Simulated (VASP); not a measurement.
# YTiO3 (Pnma) in VASP: single point with PBEsol+U

Aim: the single point of YTiO3 with PBEsol+U.

Program: VASP 6.6.1. These are calculated values, not measurements. Logs are shortened: lines on timing, memory, paths and dates and some standing lists are left out, and cuts for length are marked.

## 1. The cell of the first run

It takes space group Pnma (No. 62, orthorhombic). Conventional cell: a = 5.690 Å, b = 7.613 Å, c = 5.338 Å, α = 90.00°, β = 90.00°, γ = 90.00°. Y (site symmetry m) has 9 O at 2.24 to 3.27 Å and 6 Ti at 3.09 to 3.40 Å within 3.4 Å. Within 2.7 Å of Ti (site symmetry -1) lie 6 O at 2.02 to 2.08 Å. Within 2.7 Å of O (site symmetry 1) lie 2 Ti at 2.03 to 2.08 Å and 3 Y at 2.28 to 2.69 Å. Within 2.7 Å of O (site symmetry m) lie 2 Ti at 2.02 Å and 2 Y at 2.24 to 2.31 Å.

## 2. Single point, PBEsol+U, collinear spin

INCAR reads:

```
SYSTEM = YTiO3
PREC = Accurate ; ENCUT = 520
EDIFF = 1E-6 ; ISMEAR = -1
SIGMA = 0.05 ; LREAL = Auto
LASPH = .True. ; NELM = 150
ALGO = Normal ; ISIF = 2
LWAVE = .False. ; LCHARG = .False.
ISPIN = 2 ; MAGMOM = 0 0 0 0 1 1 1 1 0 0 0 0 0 0 0 0 0 0 0 0
LORBIT = 11 ; LMAXMIX = 4
LDAU = .True. ; LDAUTYPE = 2
LDAUL = -1 2 -1 ; LDAUU = 0 4 0
LDAUJ = 0 0 0 ; LDAUPRINT = 1
GGA = PS ; NBANDS = 102
KPAR = 4
```

KPOINTS reads:

```
Automatic mesh
0
Gamma
  4 3 4
  0 0 0
```

POSCAR reads:

```
YTiO3
1.0
    5.6901000000      0.0000000000      0.0000000000
    0.0000000000      7.6130000000      0.0000000000
    0.0000000000      0.0000000000      5.3381000000
Y Ti O
4 4 12
Direct
    0.9266100000      0.7500000000      0.0210500000
    0.5733900000      0.2500000000      0.5210500000
    0.4266100000      0.7500000000      0.4789500000
    0.0733900000      0.2500000000      0.9789500000
    0.5000000000      0.5000000000      0.0000000000
    0.0000000000      0.5000000000      0.5000000000
    0.0000000000      0.0000000000      0.5000000000
    0.5000000000      0.0000000000      0.0000000000
    0.3094200000      0.4417600000      0.6903100000
    0.1905800000      0.5582400000      0.1903100000
    0.8094200000      0.0582400000      0.8096900000
    0.6905800000      0.9417600000      0.3096900000
    0.6905800000      0.5582400000      0.3096900000
    0.8094200000      0.4417600000      0.8096900000
    0.1905800000      0.9417600000      0.1903100000
    0.3094200000      0.0582400000      0.6903100000
    0.5426400000      0.7500000000      0.8791000000
    0.9573600000      0.2500000000      0.3791000000
    0.0426400000      0.7500000000      0.6209000000
    0.4573600000      0.2500000000      0.1209000000
```

Potentials or basis: VASP PAW PBE potentials, release 64 (Y_sv, Ti_sv, O).

Launch:

```
cat potpaw_PBE.64/Y_sv/POTCAR potpaw_PBE.64/Ti_sv/POTCAR potpaw_PBE.64/O/POTCAR > POTCAR
mpirun -np 4 vasp_std > vasp.out
```

OUTCAR:

```text
SYSTEM = YTiO3
   PREC = Accurate
   ENCUT = 520
   EDIFF = 1E-6
   ISMEAR = -1
   LREAL = Auto
   LASPH = .True.
   NELM = 150
   ISIF = 2
   ISPIN = 2
   LORBIT = 11
   GGA = PS

 ion  position               nearest neighbor table
   1  0.927  0.750  0.021-  19 2.24  15 2.28  10 2.28  17 2.31  13 2.51  12 2.51  14 2.69  11 2.69
                             5 3.09   8 3.09   7 3.21   6 3.21   6 3.40   7 3.40   3 3.75   3 3.75
   2  0.573  0.250  0.521-  20 2.24  16 2.28   9 2.28  18 2.31  14 2.51  11 2.51  12 2.69  13 2.69
                             6 3.09   7 3.09   5 3.21   8 3.21   5 3.40   8 3.40   4 3.75   4 3.75
   3  0.427  0.750  0.479-  17 2.24  13 2.28  12 2.28  19 2.31  10 2.51  15 2.51   9 2.69  16 2.69
                             6 3.09   7 3.09   5 3.21   8 3.21   5 3.40   8 3.40   1 3.75   1 3.75
   4  0.073  0.250  0.979-  18 2.24  14 2.28  11 2.28  20 2.31   9 2.51  16 2.51  15 2.69  10 2.69
                             5 3.09   8 3.09   7 3.21   6 3.21   6 3.40   7 3.40   2 3.75   2 3.75
   5  0.500  0.500  0.000-  17 2.02  20 2.02   9 2.03  13 2.03  10 2.08  14 2.08   1 3.09   4 3.09
                             3 3.21   2 3.21   2 3.40   3 3.40
   6  0.000  0.500  0.500-  18 2.02  19 2.02  10 2.03  14 2.03  13 2.08   9 2.08   2 3.09   3 3.09
                             1 3.21   4 3.21   1 3.40   4 3.40
   7  0.000  0.000  0.500-  18 2.02  19 2.02  11 2.03  15 2.03  12 2.08  16 2.08   2 3.09   3 3.09
                             1 3.21   4 3.21   1 3.40   4 3.40
   8  0.500  0.000  0.000-  17 2.02  20 2.02  12 2.03  16 2.03  15 2.08  11 2.08   1 3.09   4 3.09
                             3 3.21   2 3.21   2 3.40   3 3.40
   9  0.309  0.442  0.690-   5 2.03   6 2.08   2 2.28   4 2.51   3 2.69
  10  0.191  0.558  0.190-   6 2.03   5 2.08   1 2.28   3 2.51   4 2.69
  11  0.809  0.058  0.810-   7 2.03   8 2.08   4 2.28   2 2.51   1 2.69
  12  0.691  0.942  0.310-   8 2.03   7 2.08   3 2.28   1 2.51   2 2.69
  13  0.691  0.558  0.310-   5 2.03   6 2.08   3 2.28   1 2.51   2 2.69
  14  0.809  0.442  0.810-   6 2.03   5 2.08   4 2.28   2 2.51   1 2.69
  15  0.191  0.942  0.190-   7 2.03   8 2.08   1 2.28   3 2.51   4 2.69
  16  0.309  0.058  0.690-   8 2.03   7 2.08   2 2.28   4 2.51   3 2.69
  17  0.543  0.750  0.879-   5 2.02   8 2.02   3 2.24   1 2.31
  18  0.957  0.250  0.379-   6 2.02   7 2.02   4 2.24   2 2.31
  19  0.043  0.750  0.621-   6 2.02   7 2.02   1 2.24   3 2.31
  20  0.457  0.250  0.121-   5 2.02   8 2.02   2 2.24   4 2.31

  LATTYP: Found a simple orthorhombic cell.
 ALAT       =     5.3381000000
 B/A-ratio  =     1.0659410652
 C/A-ratio  =     1.4261628669

  Lattice vectors:

 A1 = (   0.0000000000,   0.0000000000,   5.3381000000)
 A2 = (   5.6901000000,   0.0000000000,   0.0000000000)
 A3 = (   0.0000000000,   7.6130000000,   0.0000000000)

[... 355 lines left out ...]
 E-fermi :   7.4282     XC(G=0): -11.7809

 val. band max:        6.5021713915   @ k =   0.2500   0.3333   0.0000
 cond. band min:       8.2760773366   @ k =   0.0000   0.0000   0.0000
 fundamental gap:      1.7739059451
 Fermi energy:         7.4282370225

 spin component 1

 k-point     1 :       0.0000    0.0000    0.0000
  band No.  band energies     occupation
      1     -51.3377      1.00000
      2     -51.3355      1.00000
      3     -51.3346      1.00000
      4     -51.3325      1.00000
      5     -35.8378      1.00000
      6     -35.8284      1.00000
[... 1735 lines left out ...]
     93      10.1851      0.00000
     94      10.1851      0.00000
 Fermi energy:         7.4282370225

 spin component 2

 k-point     1 :       0.0000    0.0000    0.0000
  band No.  band energies     occupation
      1     -50.5195      1.00000
      2     -50.5171      1.00000
      3     -50.5162      1.00000
      4     -50.5139      1.00000
      5     -35.8273      1.00000
      6     -35.8178      1.00000
[... 1735 lines left out ...]
     93      10.4958      0.00000
     94      10.4958      0.00000
 [bands above 94 left out]

------------------------ aborting loop because EDIFF is reached ----------------------------------------

  FORCE on cell =-STRESS in cart. coord.  units (eV):
  Direction    XX          YY          ZZ          XY          YZ          ZX
  --------------------------------------------------------------------------------------
  -------------------------------------------------------------------------------------
  Total        2.1612844      2.2013074      1.7841143      0.0000000      0.0000000      0.0000000
  in kB       14.9747670     15.2520715     12.3614903      0.0000000      0.0000000      0.0000000
  external PRESSURE =      14.1961096 kB  Pullay stress =       0.0000000 kB

 VOLUME and BASIS-vectors are now :
 -----------------------------------------------------------------------------
  energy-cutoff  :      520.00
  volume of cell :      231.24
      direct lattice vectors                 reciprocal lattice vectors
     5.690100000  0.000000000  0.000000000     0.175743836  0.000000000  0.000000000
     0.000000000  7.613000000  0.000000000     0.000000000  0.131354262  0.000000000
     0.000000000  0.000000000  5.338100000     0.000000000  0.000000000  0.187332572

 POSITION                                       TOTAL-FORCE (eV/Angst)
 -----------------------------------------------------------------------------------
      5.27250      5.70975      0.11237         0.030076     -0.000000      0.074740
      3.26265      1.90325      2.78142        -0.030076     -0.000000      0.074740
      2.42745      5.70975      2.55668         0.030076     -0.000000     -0.074740
      0.41760      1.90325      5.22573        -0.030076     -0.000000     -0.074740
      2.84505      3.80650      0.00000         0.000000     -0.000000     -0.000000
      0.00000      3.80650      2.66905         0.000000     -0.000000     -0.000000
[... 12 lines left out ...]
      0.24263      5.70975      3.31443         0.102032     -0.000000      0.342933
      2.60242      1.90325      0.64538        -0.102032     -0.000000      0.342933
 -----------------------------------------------------------------------------------
    total drift:                               -0.000000      0.000000     -0.000000

  FREE ENERGIE OF THE ION-ELECTRON SYSTEM (eV)
  ---------------------------------------------------
  free  energy   TOTEN  =      -179.9377071135 eV

  energy  without entropy=     -179.9377071041  energy(sigma->0) =     -179.93770711

 total charge

# of ion       s       p       d       f       tot
--------------------------------------------------
    1        2.171   6.448   0.989   0.139   9.747
    2        2.171   6.448   0.989   0.139   9.747
    3        2.171   6.448   0.989   0.139   9.747
    4        2.171   6.448   0.989   0.139   9.747
    5        2.193   6.232   1.788   0.000  10.213
    6        2.193   6.232   1.788   0.000  10.213
[... 12 lines left out ...]
   19        1.554   3.522   0.000   0.000   5.076
   20        1.554   3.522   0.000   0.000   5.076
--------------------------------------------------
tot         36.072  92.743  11.109   0.555 140.478

 magnetization (x)

# of ion       s       p       d       f       tot
--------------------------------------------------
    1       -0.000   0.001   0.021   0.005   0.027
    2       -0.000   0.001   0.021   0.005   0.027
    3       -0.000   0.001   0.021   0.005   0.027
    4       -0.000   0.001   0.021   0.005   0.027
    5        0.006   0.008   0.843   0.000   0.857
    6        0.006   0.008   0.843   0.000   0.857
[... 12 lines left out ...]
   19       -0.000   0.001   0.000   0.000   0.001
   20       -0.000   0.001   0.000   0.000   0.001
--------------------------------------------------
tot          0.018   0.064   3.457   0.020   3.558
```

stdout:

```text
POSCAR found type information on POSCAR Y TiO
 POSCAR found :  3 types and      20 ions
 scaLAPACK will be used
 -----------------------------------------------------------------------------
|                                                                             |
|                                                                             |
|     You enforced a specific xc type in the INCAR file but a different       |
|     I HOPE YOU KNOW WHAT YOU ARE DOING!                                     |
|                                                                             |
 -----------------------------------------------------------------------------

 LDA part: xc-table for (Slater+PW92), standard interpolation
 POSCAR, INCAR and KPOINTS ok, starting setup
 FFT: planning ... GRIDC
 FFT: planning ... GRID_SOFT
 FFT: planning ... GRID
 WAVECAR not read
 entering main loop
```

It took 9.6 min on 4 MPI ranks of Intel Xeon Platinum 8375C at 2.90GHz (Ice Lake), shared host; peak memory 0.74 GiB.

Results:

```
Free energy                                           : -179.9377 eV
Pressure                                              : 1.4 GPa
Largest force                                         : 0.358 eV/Å
Band gap on the k mesh                                : 1.77 eV (least direct gap 1.80 eV)
Net moment                                            : 4.00 μB per cell
Site moments                                          : Y +0.03; Ti +0.86; O +0.00 μB
Valence electrons inside the program's atomic spheres : Y 9.75; Ti 10.21; O 5.04, 5.08 (each value once)
```

Forces on the atoms (eV/Å):
```
Y    0.030  0.000  0.075
Y   -0.030  0.000  0.075
Y    0.030  0.000 -0.075
Y   -0.030  0.000 -0.075
Ti   0.000  0.000  0.000
Ti   0.000  0.000  0.000
Ti   0.000  0.000  0.000
Ti   0.000  0.000  0.000
O    0.125 -0.162 -0.111
O   -0.125  0.162 -0.111
O    0.125  0.162  0.111
O   -0.125 -0.162  0.111
O   -0.125  0.162  0.111
O    0.125 -0.162  0.111
O   -0.125 -0.162 -0.111
O    0.125  0.162 -0.111
O    0.102  0.000 -0.343
O   -0.102  0.000 -0.343
O    0.102  0.000  0.343
O   -0.102  0.000  0.343
```

Stress tensor (GPa, compression positive):
```
1.50 0.00 0.00
0.00 1.53 0.00
0.00 0.00 1.24
```

Levels at points of the mesh, in eV from the valence-band top:
Spin up:
```tsv
k point	band 80	band 81	band 82	band 83	band 84	band 85	band 86	band 87	band 88	band 89
(0.00, 0.00, 0.00)	-2.60	-0.60	-0.38	-0.29	-0.02	1.77	2.06	2.18	2.22	2.48
(0.50, 0.00, 0.00)	-3.00	-0.12	-0.12	-0.04	-0.04	1.90	1.90	2.41	2.41	2.44
(0.00, 0.00, 0.50)	-3.01	-0.26	-0.26	-0.18	-0.18	1.97	1.97	2.33	2.33	2.55
(0.50, 0.00, 0.50)	-2.97	-0.28	-0.28	-0.11	-0.11	2.16	2.16	2.28	2.28	2.33
```
Spin down:
| k point | band 78 | band 79 | band 80 | band 81 | band 82 | band 83 |
| --- | --- | --- | --- | --- | --- | --- |
| (0.00, 0.00, 0.00) | -2.79 | -2.73 | -2.58 | 2.05 | 2.16 | 2.18 |
| (0.50, 0.00, 0.00) | -2.98 | -2.95 | -2.95 | 2.33 | 2.33 | 2.79 |
| (0.00, 0.00, 0.50) | -3.03 | -2.95 | -2.95 | 2.33 | 2.33 | 2.48 |
| (0.50, 0.00, 0.50) | -3.20 | -2.96 | -2.96 | 2.26 | 2.26 | 2.36 |

Eigenvalues of the final occupation matrices:
```
    site  spin  trace               eigenvalues
site 5 d     1   1.33  0.06 0.08 0.17 0.19 0.83
site 5 d     2   0.48  0.04 0.05 0.06 0.15 0.18
site 6 d     1   1.33  0.06 0.08 0.17 0.19 0.83
site 6 d     2   0.48  0.04 0.05 0.06 0.15 0.18
site 7 d     1   1.33  0.06 0.08 0.17 0.19 0.83
site 7 d     2   0.48  0.04 0.05 0.06 0.15 0.18
site 8 d     1   1.33  0.06 0.08 0.17 0.19 0.83
site 8 d     2   0.48  0.04 0.05 0.06 0.15 0.18
```

Caveat: the PAW data sets were made with another functional, which shifts forces and pressure a little. A k mesh can miss the band edges.
